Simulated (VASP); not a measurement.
# Ca2AsI (R-3m) in VASP: notebook, part 2 of 2

VASP 6.6.1. Earlier steps stand in the parts before.

### Step 3. Single point, r2SCAN (strain +0.025 along x and y, +0.050 along z)

POSCAR

```
Ca2AsI
1.0
    2.2534616788      1.3010367069      7.8015000000
   -2.2534616788      1.3010367069      7.8015000000
    0.0000000000     -2.6020734137      7.8015000000
Ca As I
2 1 1
Direct
    0.2313000000      0.2313000000      0.2313000000
    0.7687000000      0.7687000000      0.7687000000
    0.5000000000      0.5000000000      0.5000000000
    0.0000000000      0.0000000000      0.0000000000
```

INCAR.step1

```
PREC     = Accurate       # precision mode
ENCUT    = 520            # plane-wave cutoff, eV
ISMEAR   = 0              # smearing method
SIGMA    = 0.05           # smearing width, eV
LREAL    = False          # projectors in reciprocal space
LASPH    = True           # aspherical terms in the spheres
NELM     = 60             # most SCF steps
NBANDS   = 24             # bands
GGA      = PE             # functional
ALGO     = Normal         # electronic algorithm
EDIFF    = 1E-4           # SCF threshold, eV
LWAVE    = True           # write WAVECAR
LCHARG   = False          # write CHGCAR
```

INCAR.step2

```
PREC     = Accurate       # precision mode
ENCUT    = 520            # plane-wave cutoff, eV
EDIFF    = 1E-6           # SCF threshold, eV
ISMEAR   = 0              # smearing method
SIGMA    = 0.05           # smearing width, eV
LREAL    = False          # projectors in reciprocal space
LASPH    = True           # aspherical terms in the spheres
NELM     = 60             # most SCF steps
ALGO     = Normal         # electronic algorithm
ISIF     = 2              # what is computed and relaxed
LWAVE    = False          # write WAVECAR
LCHARG   = False          # write CHGCAR
METAGGA  = R2SCAN         # meta-GGA
LMIXTAU  = True         
NBANDS   = 24             # bands
ISTART   = 1
```

KPOINTS

```
Automatic mesh
0
Gamma
  6 6 6
```

Potentials or basis: VASP PAW PBE potentials, release 64 (Ca_sv, As, I).

Started as:

```
> cat potpaw_PBE.64/Ca_sv/POTCAR potpaw_PBE.64/As/POTCAR potpaw_PBE.64/I/POTCAR > POTCAR
> cp INCAR.step1 INCAR
> mpirun -np 1 vasp_std > vasp.out
> cp INCAR.step2 INCAR
> mpirun -np 1 vasp_std > vasp.out
```

OUTCAR:

```text
PREC = Accurate
   ENCUT = 520
   EDIFF = 1E-6
   ISMEAR = 0
   LREAL = False
   LASPH = True
   NELM = 60
   ISIF = 2
   METAGGA = R2SCAN
   ISTART = 1

 ion  position               nearest neighbor table
   1  0.231  0.231  0.231-   3 3.01   3 3.01   3 3.01
   2  0.769  0.769  0.769-   3 3.01   3 3.01   3 3.01
   3  0.500  0.500  0.500-   1 3.01   2 3.01   1 3.01   1 3.01   2 3.01   2 3.01
   4  0.000  0.000  0.000-

  LATTYP: Found a trigonal (rhomboedric) cell.
 ALAT       =     8.2240007478
 COS(alpha) =     0.8498366088

  Lattice vectors:

 A1 = (   2.2534616788,   1.3010367069,   7.8015000000)
 A2 = (  -2.2534616788,   1.3010367069,   7.8015000000)
 A3 = (   0.0000000000,  -2.6020734137,   7.8015000000)

Analysis of symmetry for initial positions (statically):
=====================================================================
 Subroutine PRICEL returns:
 Original cell was already a primitive cell.

 Routine SETGRP: Setting up the symmetry group for a
 trigonal (rhombohedral) supercell.

 Subroutine GETGRP returns: Found 12 space group operations
 (whereof 12 operations were pure point group operations)
 out of a pool of 12 trial point group operations.

The static configuration has the point symmetry D_3d.

Analysis of symmetry for dynamics (positions and initial velocities):
=====================================================================
 Subroutine PRICEL returns:
 Original cell was already a primitive cell.

 Routine SETGRP: Setting up the symmetry group for a
 trigonal (rhombohedral) supercell.

 Subroutine GETGRP returns: Found 12 space group operations
 (whereof 12 operations were pure point group operations)
 out of a pool of 12 trial point group operations.

The dynamic configuration has the point symmetry D_3d.

 Subroutine INISYM returns: Found 12 space group operations
[... 118 lines left out ...]
   IALGO  =     38    algorithm
   IMIX   =      4    mixing-type and parameters
     AMIX     =   0.40;   BMIX     =  1.00
     AMIX_MAG =   1.60;   BMIX_MAG =  1.00
  volume/ion in A,a.u.               =      34.31       231.53
  Fermi-wavevector in a.u.,A,eV,Ry     =   1.007632  1.904148 13.814288  1.015322
  Thomas-Fermi vector in A             =   2.140449
   LORBIT       =      0    0 simple, 1 ext, 2 COOP (PROOUT), +10 PAW based schemes
   METAGGA = R2SCAN    functional components
   LHFCALC =     F    Hartree Fock is set to
   AEXX    =    0.0000 exact exchange contribution
   IVDW    =     0    specifies the selected vdW correction
   LEPSILON=     F    determine dielectric tensor
   LRPA    =     F    only Hartree local field effects (RPA)
 non-spin polarized calculation
 Gauss-broadening in eV      SIGMA  =   0.05
  energy-cutoff  :      520.00
  volume of cell :      137.24
 maximum number of plane-waves:      3746
 NGX is ok and might be reduce to    64
   NGX = 31   NGY = 31   NGZ = 31

 number of electron      32.0000001 magnetization

 Free energy of the ion-electron system (eV)
  ---------------------------------------------------
  ext. energy  EPLUGINS =         0.00000000
  ---------------------------------------------------
  free energy    TOTEN  =       -59.76758678 eV

  energy without entropy =      -59.76758678  energy(sigma->0) =      -59.76758678

 E-fermi :   2.7650     XC(G=0):  -8.6223

 val. band max:        2.5465028254   @ k =   0.0000   0.0000   0.0000
 cond. band min:       4.4689744942   @ k =   0.5000   0.5000   0.0000
 fundamental gap:      1.9224716688
 Fermi energy:         2.7649874301

 k-point     1 :       0.0000    0.0000    0.0000
  band No.  band energies     occupation
      1     -39.9974      2.00000
      2     -39.9921      2.00000
      3     -20.1829      2.00000
      4     -20.1241      2.00000
      5     -20.0859      2.00000
      6     -20.0859      2.00000
[... 637 lines left out ...]
     23       7.4479      0.00000
     24       7.5577      0.00000

 [... further k-points ...]

------------------------ aborting loop because EDIFF is reached ----------------------------------------

  FORCE on cell =-STRESS in cart. coord.  units (eV):
  Direction    XX          YY          ZZ          XY          YZ          ZX
  --------------------------------------------------------------------------------------
  -------------------------------------------------------------------------------------
  Total       -2.4847636     -2.4847636     -2.8410046      0.0000000     -0.0000000      0.0000000
  in kB      -29.0085867    -29.0085867    -33.1675524      0.0000000     -0.0000000      0.0000000
  external PRESSURE =     -30.3949086 kB  Pullay stress =       0.0000000 kB

 VOLUME and BASIS-vectors are now :
 -----------------------------------------------------------------------------
  energy-cutoff  :      520.00
  volume of cell :      137.24
      direct lattice vectors                 reciprocal lattice vectors
     2.253461679  1.301036707  7.801500000     0.221880853  0.128102970  0.042726826
    -2.253461679  1.301036707  7.801500000    -0.221880853  0.128102970  0.042726826
     0.000000000 -2.602073414  7.801500000     0.000000000 -0.256205941  0.042726826

 POSITION                                       TOTAL-FORCE (eV/Angst)
 -----------------------------------------------------------------------------------
      0.00000      0.00000      5.41346         0.000000     -0.000000     -0.367795
      0.00000      0.00000     17.99104         0.000000      0.000000      0.367795
      0.00000      0.00000     11.70225         0.000000     -0.000000      0.000000
      0.00000      0.00000      0.00000         0.000000      0.000000     -0.000000
 -----------------------------------------------------------------------------------
    total drift:                                0.000000     -0.000000      0.000000

  FREE ENERGIE OF THE ION-ELECTRON SYSTEM (eV)
  ---------------------------------------------------
  free  energy   TOTEN  =       -59.7675867797 eV

  energy  without entropy=      -59.7675867797  energy(sigma->0) =      -59.76758678
```

OUTCAR.step1:

```text
PREC = Accurate
   ENCUT = 520
   ISMEAR = 0
   LREAL = False
   LASPH = True
[... 877 lines left out ...]
      0.00000      0.00000      5.41346         0.000000     -0.000000     -0.335259
      0.00000      0.00000     17.99104         0.000000      0.000000      0.335259
      0.00000      0.00000     11.70225         0.000000      0.000000     -0.000000
      0.00000      0.00000      0.00000         0.000000     -0.000000     -0.000000
 -----------------------------------------------------------------------------------
    total drift:                                0.000000     -0.000000      0.000000

  FREE ENERGIE OF THE ION-ELECTRON SYSTEM (eV)
  ---------------------------------------------------
  free  energy   TOTEN  =       -15.5989788896 eV

  energy  without entropy=      -15.5989788896  energy(sigma->0) =      -15.59897889
```

Wall time 16 min (1 thread of AMD EPYC 7R13 (Zen 3), shared host); peak memory 0.67 GiB.

Results:

| Property | Result |
| --- | --- |
| Free energy | -59.7676 eV |
| Pressure | -3.0 GPa |
| Largest force | 0.368 eV/Å |
| Band gap on the k mesh | 1.92 eV (least direct gap 2.23 eV) |

Forces in eV/Å, atoms in the order of the input:
```
Ca   0.000  0.000 -0.368
Ca   0.000  0.000  0.368
As   0.000  0.000  0.000
I    0.000  0.000  0.000
```

Caveat: the cell differs from its parent crystal (strain +0.025 along x and y, +0.050 along z); the cell stands under tension; the PAW data sets were made with another functional, which shifts forces and pressure a little; spin-orbit coupling is left out, which moves the levels of the heavy elements. A k mesh can miss the band edges.

### Step 4. Single point, r2SCAN (strain +0.050 along x and y, +0.025 along z)

POSCAR

```
Ca2AsI
1.0
    2.3084241588      1.3327693095      7.6157500000
   -2.3084241588      1.3327693095      7.6157500000
    0.0000000000     -2.6655386189      7.6157500000
Ca As I
2 1 1
Direct
    0.2313000000      0.2313000000      0.2313000000
    0.7687000000      0.7687000000      0.7687000000
    0.5000000000      0.5000000000      0.5000000000
    0.0000000000      0.0000000000      0.0000000000
```

INCAR.step1

```
SYSTEM = Ca2AsI
ALGO     = Normal         ! electronic algorithm
EDIFF    = 1E-4           ! SCF threshold, eV
ENCUT    = 520            ! plane-wave cutoff, eV
GGA      = PE             ! functional
ISMEAR   = 0              ! smearing method
LASPH    = .TRUE.         ! aspherical terms in the spheres
LCHARG   = .FALSE.        ! write CHGCAR
LREAL    = .FALSE.        ! projectors in reciprocal space
LWAVE    = .TRUE.         ! write WAVECAR
NBANDS   = 24             ! bands
NELM     = 60             ! most SCF steps
PREC     = Accurate       ! precision mode
SIGMA    = 0.05           ! smearing width, eV
```

INCAR.step2

```
SYSTEM = Ca2AsI
ALGO     = Normal         ! electronic algorithm
EDIFF    = 1E-7           ! SCF threshold, eV
ENCUT    = 520            ! plane-wave cutoff, eV
ISIF     = 2              ! what is computed and relaxed
ISMEAR   = 0              ! smearing method
ISTART   = 1            
LASPH    = .TRUE.         ! aspherical terms in the spheres
LCHARG   = .FALSE.        ! write CHGCAR
LMIXTAU  = .TRUE.       
LREAL    = .FALSE.        ! projectors in reciprocal space
LWAVE    = .FALSE.        ! write WAVECAR
METAGGA  = R2SCAN         ! meta-GGA
NBANDS   = 24             ! bands
NELM     = 60             ! most SCF steps
PREC     = Accurate       ! precision mode
SIGMA    = 0.05           ! smearing width, eV
```

KPOINTS

```
k-points
0
G
  6 6 6
  0 0 0
```

Started as:

```
> cat potpaw_PBE.64/Ca_sv/POTCAR potpaw_PBE.64/As/POTCAR potpaw_PBE.64/I/POTCAR > POTCAR
> cp INCAR.step1 INCAR
> mpirun -np 1 vasp_std > vasp.out
> cp INCAR.step2 INCAR
> mpirun -np 1 vasp_std > vasp.out
```

Run time: 17 min. Hardware: 1 thread of AMD EPYC 7R13 (Zen 3), shared host; peak memory 0.58 GiB.

Results (log left out):

```
Free energy            : -59.6810 eV
Pressure               : -3.7 GPa
Largest force          : 0.350 eV/Å
Band gap on the k mesh : 2.03 eV (least direct gap 2.24 eV)
```

Forces in eV/Å, atoms in the order of the input:
```
Ca   0.000  0.000 -0.350
Ca   0.000  0.000  0.350
As   0.000  0.000  0.000
I    0.000  0.000  0.000
```

Stress tensor (GPa, compression positive):
```
-4.23  0.00  0.00
 0.00 -4.23  0.00
 0.00  0.00 -2.69
```

Levels at points of the mesh, in eV from the valence-band top:
| k point | band 13 | band 14 | band 15 | band 16 | band 17 | band 18 | band 19 | band 20 |
| --- | --- | --- | --- | --- | --- | --- | --- | --- |
| (0.00, 0.00, 0.00) | -2.67 | -0.42 | 0.00 | 0.00 | 2.24 | 3.27 | 3.27 | 3.50 |
| (0.50, 0.00, 0.00) | -3.01 | -1.82 | -0.57 | -0.28 | 2.62 | 3.27 | 4.00 | 4.45 |
| (0.50, 0.50, 0.00) | -3.01 | -1.47 | -0.28 | -0.27 | 2.03 | 3.12 | 3.28 | 4.22 |
| (0.50, 0.50, 0.50) | -2.65 | -1.30 | -0.11 | -0.11 | 2.68 | 3.53 | 3.53 | 3.68 |

Caveat: the cell differs from its parent crystal (strain +0.050 along x and y, +0.025 along z); the cell stands under tension; the PAW data sets were made with another functional, which shifts forces and pressure a little; spin-orbit coupling is left out, which moves the levels of the heavy elements.

### Step 5. Summary

| cell | gap on the mesh (eV) | pressure (GPa) | largest force (eV/Å) |
| --- | --- | --- | --- |
| a = 7.894 Å, angles 34.0°, 4 atoms | 2.04 | -3.2 | 0.24 |
| a = 8.224 Å, angles 31.8°, 4 atoms | 1.92 | -3.0 | 0.37 |
| a = 8.069 Å, angles 33.2°, 4 atoms | 2.03 | -3.7 | 0.35 |

Alike in all rows: task single point; level r2SCAN; potentials or basis VASP PAW PBE potentials, release 64 (Ca_sv, As, I); no spin polarisation; k mesh 6 × 6 × 6; cutoff (eV) 520; smearing gaussian 0.05 eV.

Caveats: the cell stands under tension; the PAW data sets were made with another functional, which shifts forces and pressure a little; spin-orbit coupling is left out, which moves the levels of the heavy elements.

Total energies depend on the potentials used, so only differences within one code and one set of settings carry meaning.
